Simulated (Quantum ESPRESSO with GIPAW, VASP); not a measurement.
# C (Diamond): NMR shieldings from two programs

The same structure and functional (PBE) go through two programs with their own PAW files. All values are calculated, scalar-relativistic and without spin-orbit coupling, include the cores, and leave out the macroscopic shape term.

Space group Fd-3m (No. 227); atoms are numbered in the order of the file.

```
C
1.0
     0.00000    1.78337    1.78337
     1.78337    0.00000    1.78337
     1.78337    1.78337    0.00000
C
2
Direct
  0.75000 0.75000 0.75000
  0.50000 0.50000 0.50000
```

- VASP 6.6.1: LCHIMAG, datasets C (PBE 64), 560 eV, mesh 10×10×10
- gipaw.x (a patched development version of Quantum ESPRESSO): pslibrary recipes C n, 55 Ry, mesh 14×14×14

**Question.** How far do the isotropic shieldings agree, site by site?

| site | like atoms | σ VASP (ppm) | σ gipaw.x (ppm) |
| --- | --- | --- | --- |
| C1 | 2 | 122.7 | 123.5 |

VASP and gipaw.x, which both use linear response, differ by -0.8 ppm on C1. VASP's shape term for a sphere would add 12.8 ppm to every site.

Wall times in the study that this comes from, which may hold more runs than are used here (PBE, C, 2 atoms), on shared hosts:

| program | run | k-mesh | cutoff | hardware | wall time |
| --- | --- | --- | --- | --- | --- |
| Quantum ESPRESSO's pw.x | SCF | 14×14×14 | 55 Ry | 4 MPI ranks of Arm Neoverse V1 | 2.2 s |
| Quantum ESPRESSO's gipaw.x | NMR shieldings | 14×14×14 | 55 Ry | 4 MPI ranks of Arm Neoverse V1 | 41 s |
| VASP | NMR shieldings and field gradients | 10×10×10 | 560 eV | 2 MPI ranks of Intel Xeon 6975P-C (Granite Rapids) | not given |

Each time is that of one step. Some steps read the files of earlier runs, which need not all be listed here.

[Logs are printed without paths, hosts, clocks, repeated set-up lines and the standing remarks that a program may print on its own settings, such as how far it seeks lower states.]

[Hosts, paths, dates, database ids (printed as entryN), source tags and the programs' standing remarks are cut or masked in the printed files.]

[This study's Quantum ESPRESSO runs used a patched development version (8.0dev).]
